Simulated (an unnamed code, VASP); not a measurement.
**Cross-check of Si3Ru2 (Pbcn) between VASP and the unnamed code**

One calculation is typed for both programs; each brings its own data sets. How far apart do they land? Of the first pair: The structure shown is the start of the unnamed-code relaxation below; VASP solves that cell, so the two are compared at the walk's first step.

Program: the unnamed code. Level of theory: plane waves, with VASP 6.6.1 beside it; r2SCAN. Results are calculated unless marked as measured.

## (1) Starting point

The structure is orthorhombic, space group Pbcn (No. 60). The conventional cell has a = 11.091 Å, b = 8.951 Å, c = 5.543 Å, α = 90.00°, β = 90.00°, γ = 90.00°. Nearest to Si lie 4 Ru at 2.32 to 2.46 Å. Nearest to Si lie 5 Ru at 2.35 to 2.74 Å and 3 Si at 2.62 to 2.77 Å. Si has 5 Ru at 2.37 to 2.58 Å and 1 Si at 2.62 Å nearest. Ru has 6 Si at 2.32 to 2.46 Å nearest. Nearest to Ru lie 8 Si at 2.37 to 2.74 Å. Nearest to Ru lie 7 Si at 2.35 to 2.52 Å. Farther neighbours are not listed.

## (2) the unnamed code: relaxation, r2SCAN

The unnamed code runs on its PAW soft_1 files.

The two programs are compared at the cell with which this relaxation starts, whose forces are those of its first step.

Input file input.yaml:

```yaml
crystal:
  lattice:
    - [11.0909616, 0.0, 0.0]
    - [0.0, 8.9512557, 0.0]
    - [0.0, 0.0, 5.5426961]
  atoms:
    - { symbol: Si, position: [0.36794568, 0.10379003, 0.60365644] }
    - { symbol: Si, position: [0.13205432, 0.39620997, 0.10365644] }
    - { symbol: Si, position: [0.63205432, 0.10379003, 0.89634356] }
    - { symbol: Si, position: [0.86794568, 0.39620997, 0.39634356] }
    - { symbol: Si, position: [0.63205432, 0.89620997, 0.39634356] }
    - { symbol: Si, position: [0.86794568, 0.60379003, 0.89634356] }
    - { symbol: Si, position: [0.36794568, 0.89620997, 0.10365644] }
    - { symbol: Si, position: [0.13205432, 0.60379003, 0.60365644] }
    - { symbol: Si, position: [0.17969743, 0.06282845, 0.91323221] }
    - { symbol: Si, position: [0.32030257, 0.43717155, 0.41323221] }
    - { symbol: Si, position: [0.82030257, 0.06282845, 0.58676779] }
    - { symbol: Si, position: [0.67969743, 0.43717155, 0.08676779] }
    - { symbol: Si, position: [0.82030257, 0.93717155, 0.08676779] }
    - { symbol: Si, position: [0.67969743, 0.56282845, 0.58676779] }
    - { symbol: Si, position: [0.17969743, 0.93717155, 0.41323221] }
    - { symbol: Si, position: [0.32030257, 0.56282845, 0.91323221] }
    - { symbol: Si, position: [0.42587919, 0.70558619, 0.55818244] }
    - { symbol: Si, position: [0.07412081, 0.79441381, 0.05818244] }
    - { symbol: Si, position: [0.57412081, 0.70558619, 0.94181756] }
    - { symbol: Si, position: [0.92587919, 0.79441381, 0.44181756] }
    - { symbol: Si, position: [0.57412081, 0.29441381, 0.44181756] }
    - { symbol: Si, position: [0.92587919, 0.20558619, 0.94181756] }
    - { symbol: Si, position: [0.42587919, 0.29441381, 0.05818244] }
    - { symbol: Si, position: [0.07412081, 0.20558619, 0.55818244] }
    - { symbol: Ru, position: [0.5, 0.9238152, 0.75] }
    - { symbol: Ru, position: [0.0, 0.5761848, 0.25] }
    - { symbol: Ru, position: [0.5, 0.0761848, 0.25] }
    - { symbol: Ru, position: [0.0, 0.4238152, 0.75] }
    - { symbol: Ru, position: [0.5, 0.46011445, 0.75] }
    - { symbol: Ru, position: [0.0, 0.03988555, 0.25] }
    - { symbol: Ru, position: [0.5, 0.53988555, 0.25] }
    - { symbol: Ru, position: [0.0, 0.96011445, 0.75] }
    - { symbol: Ru, position: [0.25441964, 0.31222967, 0.76305257] }
    - { symbol: Ru, position: [0.24558036, 0.18777033, 0.26305257] }
    - { symbol: Ru, position: [0.74558036, 0.31222967, 0.73694743] }
    - { symbol: Ru, position: [0.75441964, 0.18777033, 0.23694743] }
    - { symbol: Ru, position: [0.74558036, 0.68777033, 0.23694743] }
    - { symbol: Ru, position: [0.75441964, 0.81222967, 0.73694743] }
    - { symbol: Ru, position: [0.25441964, 0.68777033, 0.26305257] }
    - { symbol: Ru, position: [0.24558036, 0.81222967, 0.76305257] }
basis:
  ecutwfc: 500
  xc_grid: 2
hamiltonian:
  xc: r2scan
  pseudopotentials: { kind: paw, paw: { folder: soft_1 } }
kpoints:
  mp_grid: { grid: [3, 3, 5] }
scf:
  occupations: { method: fermi_dirac, width: 0.01 }
  max_iter: 150
output:
  forces: true
  stress: true
relax:
  f_tol: 0.01
  max_steps: 60
  cell: {}
checkpoint:
  write: "../r2scan.run"
  compress: false
  write_wavefunctions: false
  write_every: 100000
```

Run with:

```
$ dft run input.yaml --threads 4 --pin off --max-ram 6594MiB --backend cpu --events-out ev --progress --plain --runs-dir out
```

Numbers of over 12 decimals in the logs are rounded to 6 here.

Output:

```text
Engine: dft, x86_64-unknown-linux-gnu
Pseudopotentials: kind: paw
Pseudopotential: Si, paw, valence charge 4, recommended cutoff 500 eV (meta_gga), soft_1/Si.paw
Pseudopotential: Ru, paw, valence charge 16, recommended cutoff 500 eV (meta_gga), soft_1/Ru.paw
Functional definition: r2SCAN
  parameter k0 = 0.174
  parameter k1 = 0.065
  parameter a1 = 4.9479
  exchange = r2scan_x(k0 = k0, k1 = k1, a1 = a1)
  correlation = r2scan_c
Crystal: 40 atoms, lattice volume = 550.268 Å³
Basis set: ecut = 500 eV, 13933 PW (Γ), exchange–correlation on 162×144×90 points (8 copies of the dense FFT grid, shifted against one another)
Bands: 216, of which v1, the nominal top of the filled ones, is band 176 counted from 1 (175 counted from 0)
Symmetry: 8 space group operations
Space group: Pbcn (ITA 60), of the structure as read, at distance tolerance 8.2e-5 Å
k-points: 12 of 45
Non-local potential: Si, projectors of the file, l = 0: 2, l = 1: 2, l = 2: 1
Non-local potential: Ru, projectors of the file, l = 0: 3, l = 1: 2, l = 2: 2, l = 3: 1
PAW form: soft (Blöchl's): semilocal exchange-correlation on the pseudo side does not see the compensation charge
PAW frozen core: Si, regenerated for the run's functional (the file was generated under x = pbe(κ = 0.804, μ = 0.219515), c = pbe(β = 0.066725))
PAW frozen core: Ru, regenerated for the run's functional (the file was generated under x = pbe(κ = 0.804, μ = 0.219515), c = pbe(β = 0.066725))
PAW one-centre angular grid: Si, 302 points (default); XC on 160 Gauss nodes
PAW one-centre angular grid: Ru, 590 points (default); XC on 160 Gauss nodes
Initial density: superposition of atomic densities (chi_scale 0.1, normalization cell, long waves kept (reshape's long-wave potential 0.00 eV rms))
Initial wavefunctions: pseudopotential atomic-orbital guess
Functional: x = r2scan, c = r2scan; τ floored in thin density (d = 2e-4 eV/Å³)
SCF iter   1: F=—  HF=-109623.665557 eV  |F-HF|=—  |Δ(HF+E_count)|=         —  Δρ=1.01e-1  dr2=6.34e1  dr2_τ=1.96e0  ethr=3.10e-3  ⟨swp⟩=5.8  Hψ=10221  notcnv=0  defer=64
preconditioner: auto → Resta (q_TF=auto, 2.533 Å⁻¹)  ε∞=10.6  [insulator: Δε(μ)=1.111 eV  Ē_g=7.636 eV  σ=0.010 eV  W_gap=1.00  n_scr=150 (ndim 8)  ℏωp=23.7 eV  f_vac=0.000  D(μ)=0.00/eV (n_scr^D=0)  ε∞_Penn≈10.6]
SCF iter   2: F=—  HF=-109614.131748 eV  |F-HF|=—  |Δ(HF+E_count)|=    9.53e0  Δρ=3.25e-2  dr2=5.72e0  dr2_τ=2.68e0  ethr=3.10e-3  ⟨swp⟩=3.0  Hψ=5250  notcnv=0  defer=404
SCF iter   3: F=—  HF=-109614.175094 eV  |F-HF|=—  |Δ(HF+E_count)|=   4.33e-2  Δρ=2.06e-2  dr2=1.88e0  dr2_τ=5.23e-2  ethr=1.63e-3  ⟨swp⟩=2.0  Hψ=2894  notcnv=0  defer=262
automatic band count: iteration 3 solves 204 bands in place of 216: the levels show a gap, and the empty bands left out lie too high to hold charge; the band table lists the bands solved (type scf.n_extra_bands for more)
SCF iter   4: F=—  HF=-109614.479784 eV  |F-HF|=—  |Δ(HF+E_count)|=   3.05e-1  Δρ=1.28e-2  dr2=1.68e0  dr2_τ=1.93e-1  ethr=5.35e-4  ⟨swp⟩=3.3  Hψ=3594  notcnv=0  defer=262
SCF iter   5: F=—  HF=-109614.308931 eV  |F-HF|=—  |Δ(HF+E_count)|=   1.71e-1  Δρ=1.81e-3  dr2=1.52e-2  dr2_τ=1.14e-3  ethr=4.78e-4  ⟨swp⟩=2.9  Hψ=3203  notcnv=0  defer=262
SCF iter   6: F=—  HF=-109614.321955 eV  |F-HF|=—  |Δ(HF+E_count)|=   1.30e-2  Δρ=7.61e-4  dr2=5.23e-3  dr2_τ=4.84e-4  ethr=4.32e-6  ⟨swp⟩=2.4  Hψ=4719  notcnv=0  defer=261
SCF iter   7: F=—  HF=-109614.323087 eV  |F-HF|=—  |Δ(HF+E_count)|=   1.13e-3  Δρ=6.82e-4  dr2=5.43e-3  dr2_τ=4.58e-4  ethr=1.49e-6  ⟨swp⟩=3.0  Hψ=4067  notcnv=0  defer=261
SCF iter   8: F=—  HF=-109614.322699 eV  |F-HF|=—  |Δ(HF+E_count)|=   3.88e-4  Δρ=1.24e-4  dr2=1.02e-4  dr2_τ=5.18e-6  ethr=1.49e-6  ⟨swp⟩=2.3  Hψ=3094  notcnv=0  defer=261
SCF iter   9: F=—  HF=-109614.322769 eV  |F-HF|=—  |Δ(HF+E_count)|=   6.97e-5  Δρ=1.89e-5  dr2=2.65e-6  dr2_τ=9.28e-8  ethr=2.90e-8  ⟨swp⟩=2.0  Hψ=3531  notcnv=0  defer=261
SCF iter  10: F=—  HF=-109614.323436 eV  |F-HF|=—  |Δ(HF+E_count)|=   6.67e-4  Δρ=3.96e-6  dr2=7.40e-8  dr2_τ=1.28e-8  ethr=2.84e-11  ⟨swp⟩=3.0  Hψ=10363  notcnv=0
SCF iter  11: F=-109614.323436 eV  HF=-109614.323436 eV  |F-HF|=7.71e-9  |Δ(HF+E_count)|=   7.42e-8  Δρ=1.17e-6  dr2=7.03e-9  dr2_τ=2.76e-10  ethr=2.10e-11  ⟨swp⟩=2.0  Hψ=8055  notcnv=0
SCF 1 converged in 11 iterations: F = -109614.323436 eV  dr2 = 7.03e-9
  greatest PAW one-centre occupation: 0.999 electrons in one spin orbital (limit 2), on the Ru atom at site 27 (counted from 0), in its partial waves of l = 0
relax step   1: F+E_penalty+E_count = -109614.32343559 eV  Δ(F+E_penalty+E_count) = +0.000e0 eV  max|allowed force component| = 1.348e-2 eV/Å  Δτ_max = 0.0000 Å  P = -0.255 GPa  Ω = 550.268 Å³  (11 SCF iters, dr2 threshold 1.00e-7 eV, accepted)
Crystal: 40 atoms, lattice volume = 549.445 Å³
[...]
SCF iter   1: F=—  HF=-109614.324008 eV  |F-HF|=—  |Δ(HF+E_count)|=         —  Δρ=2.91e-6  dr2=1.38e-8  dr2_τ=3.85e-8  ethr=1.30e-7  ⟨swp⟩=5.1  Hψ=18093  notcnv=0
[...]
SCF converged after 4 iterations
Free energy (F): -109614.324619 eV
Harris-Foulkes:  -109614.324619 eV  (|F-HF|=7.28e-11)
Internal energy: -109614.324619 eV  (E = F + TS)
E sigma→0 (E₀):  -109614.324619 eV
Fermi energy:    15.827070 eV
--- Per-component energies (eV) ---
  E_band       = -2159.056279
  E_kinetic    = 8450.773986
  E_local      = -31572.601051  (includes V_loc(G=0)·N_el)
  E_nonlocal   = 7122.991979
  E_hartree    = 11706.268677
  E_xc         = -3928.408925
  E_vxc        = -5134.778130  (∫ρ·V_xc dr)
  E_paw        = -68770.166939  (= ΣΔE_a)
  E_vpaw       = -4774.728960  (= ΣTr[D̂ρ^β])
  E_aug_tail   = 0.010525  (compensation charges beyond the density's cutoff)
  E_vtau       = 336.736100  (kinetic-family band-sum trace: ∫τ·v_τ [+ j·A + Jᵃ·Aᵃ] dr)
  E_ewald      = -32616.383240
  E_core_change = -6.809630  (= ΣΔE_core)
  E_smearing   = -0.000000  (= −TS)
  E_closure    = -0.000000  (closes the sum)
  Σ components = -109614.324619   (vs F -109614.324619, Δ=0.00e0)
--- Forces (eV/Å), atoms counted from 1 ---
  atom   1  Si    -0.00526193    -0.00581879    -0.00099495
  atom   2  Si     0.00526193     0.00581879    -0.00099495
  atom   3  Si     0.00526193    -0.00581879     0.00099495
  atom   4  Si    -0.00526193     0.00581879     0.00099495
  atom   5  Si     0.00526193     0.00581879     0.00099495
  atom   6  Si    -0.00526193    -0.00581879     0.00099495
  atom   7  Si    -0.00526193     0.00581879    -0.00099495
  atom   8  Si     0.00526193    -0.00581879    -0.00099495
  atom   9  Si    -0.00371829     0.00165514     0.00144953
  atom  10  Si     0.00371829    -0.00165514     0.00144953
  atom  11  Si     0.00371829     0.00165514    -0.00144953
  atom  12  Si    -0.00371829    -0.00165514    -0.00144953
  atom  13  Si     0.00371829    -0.00165514    -0.00144953
  atom  14  Si    -0.00371829     0.00165514    -0.00144953
  atom  15  Si    -0.00371829    -0.00165514     0.00144953
  atom  16  Si     0.00371829     0.00165514     0.00144953
  atom  17  Si     0.00087674     0.00407419    -0.00672434
  atom  18  Si    -0.00087674    -0.00407419    -0.00672434
  atom  19  Si    -0.00087674     0.00407419     0.00672434
  atom  20  Si     0.00087674    -0.00407419     0.00672434
  atom  21  Si    -0.00087674    -0.00407419     0.00672434
  atom  22  Si     0.00087674     0.00407419     0.00672434
  atom  23  Si     0.00087674    -0.00407419    -0.00672434
  atom  24  Si    -0.00087674     0.00407419    -0.00672434
[...]
atom  33  Ru    -0.00411626     0.00155221     0.00221117
  atom  34  Ru     0.00411626    -0.00155221     0.00221117
  atom  35  Ru     0.00411626     0.00155221    -0.00221117
  atom  36  Ru    -0.00411626    -0.00155221    -0.00221117
  atom  37  Ru     0.00411626    -0.00155221    -0.00221117
  atom  38  Ru    -0.00411626     0.00155221    -0.00221117
  atom  39  Ru    -0.00411626    -0.00155221     0.00221117
  atom  40  Ru     0.00411626     0.00155221     0.00221117
  max |Σ_I F_I| component: 5.64e-18 eV/Å
--- Stress (GPa, compression-positive) ---
        0.046617       0.000000       0.000000
        0.000000       0.034267       0.000000
        0.000000       0.000000       0.030888
  P = ⅓ Tr σ = 0.0373 GPa (0.373 kbar)
--- Relaxed structure (3 steps of the walk, 3 accepted, 1 SCFs on fresh bases) ---
  F+E_penalty+E_count = -109614.32461939 eV   max|allowed force component| = 7.995e-3 eV/Å   (the final SCF, on the basis selected at the relaxed cell)
  cell:  # Å, volume = 549.5198 Å³
    - [11.084599, 0.0, 0.0]
    - [0.0, 8.950923, 0.0]
    - [0.0, 0.0, 5.538543]
  atoms:
    - { symbol: Si, position: [0.367810, 0.103660, 0.603627] }
    - { symbol: Si, position: [0.132190, 0.396340, 0.103627] }
    - { symbol: Si, position: [0.632190, 0.103660, 0.896373] }
    - { symbol: Si, position: [0.867810, 0.396340, 0.396373] }
    - { symbol: Si, position: [0.632190, 0.896340, 0.396373] }
    - { symbol: Si, position: [0.867810, 0.603660, 0.896373] }
    - { symbol: Si, position: [0.367810, 0.896340, 0.103627] }
    - { symbol: Si, position: [0.132190, 0.603660, 0.603627] }
    - { symbol: Si, position: [0.179597, 0.062894, 0.913086] }
    - { symbol: Si, position: [0.320403, 0.437106, 0.413086] }
    - { symbol: Si, position: [0.820403, 0.062894, 0.586914] }
    - { symbol: Si, position: [0.679597, 0.437106, 0.086914] }
    - { symbol: Si, position: [0.820403, 0.937106, 0.086914] }
    - { symbol: Si, position: [0.679597, 0.562894, 0.586914] }
    - { symbol: Si, position: [0.179597, 0.937106, 0.413086] }
    - { symbol: Si, position: [0.320403, 0.562894, 0.913086] }
    - { symbol: Si, position: [0.426008, 0.705821, 0.557783] }
    - { symbol: Si, position: [0.073992, 0.794179, 0.057783] }
    - { symbol: Si, position: [0.573992, 0.705821, 0.942217] }
    - { symbol: Si, position: [0.926008, 0.794179, 0.442217] }
    - { symbol: Si, position: [0.573992, 0.294179, 0.442217] }
    - { symbol: Si, position: [0.926008, 0.205821, 0.942217] }
    - { symbol: Si, position: [0.426008, 0.294179, 0.057783] }
    - { symbol: Si, position: [0.073992, 0.205821, 0.557783] }
    - { symbol: Ru, position: [0.5, 0.923910, 0.75] }
    - { symbol: Ru, position: [0, 0.576090, 0.25] }
    - { symbol: Ru, position: [0.5, 0.076090, 0.25] }
    - { symbol: Ru, position: [0, 0.423910, 0.75] }
    - { symbol: Ru, position: [0.5, 0.460183, 0.75] }
    - { symbol: Ru, position: [0, 0.039817, 0.25] }
    - { symbol: Ru, position: [0.5, 0.539817, 0.25] }
    - { symbol: Ru, position: [0, 0.960183, 0.75] }
    - { symbol: Ru, position: [0.254406, 0.312264, 0.762912] }
    - { symbol: Ru, position: [0.245594, 0.187736, 0.262912] }
    - { symbol: Ru, position: [0.745594, 0.312264, 0.737088] }
    - { symbol: Ru, position: [0.754406, 0.187736, 0.237088] }
    - { symbol: Ru, position: [0.745594, 0.687736, 0.237088] }
    - { symbol: Ru, position: [0.754406, 0.812264, 0.737088] }
    - { symbol: Ru, position: [0.254406, 0.687736, 0.262912] }
    - { symbol: Ru, position: [0.245594, 0.812264, 0.762912] }
```

Run time: 1.9 min. Hardware: 4 threads of Intel Xeon Platinum 8488C (Sapphire Rapids), shared host; peak memory 3.8 GiB.

In the SCF lines HF is the Harris–Foulkes energy and dr2 the Hartree energy of the density residual, in eV; the loop may stop once dr2 is under the threshold and the program's other checks hold. Hψ counts applications of the Hamiltonian.

[end of part 1 of 2]

[Lines on the potential files, build, host, timing and source positions are cut from VASP's logs without a mark.]

[Logs are printed without paths, hosts, clocks, repeated set-up lines and the standing remarks that a program may print on its own settings, such as how far it seeks lower states.]

[Hosts, paths, dates, database ids (printed as entryN), source tags and the programs' standing remarks are cut or masked in the printed files.]

[VASP runs that did not converge can be left out without a line of their own.]
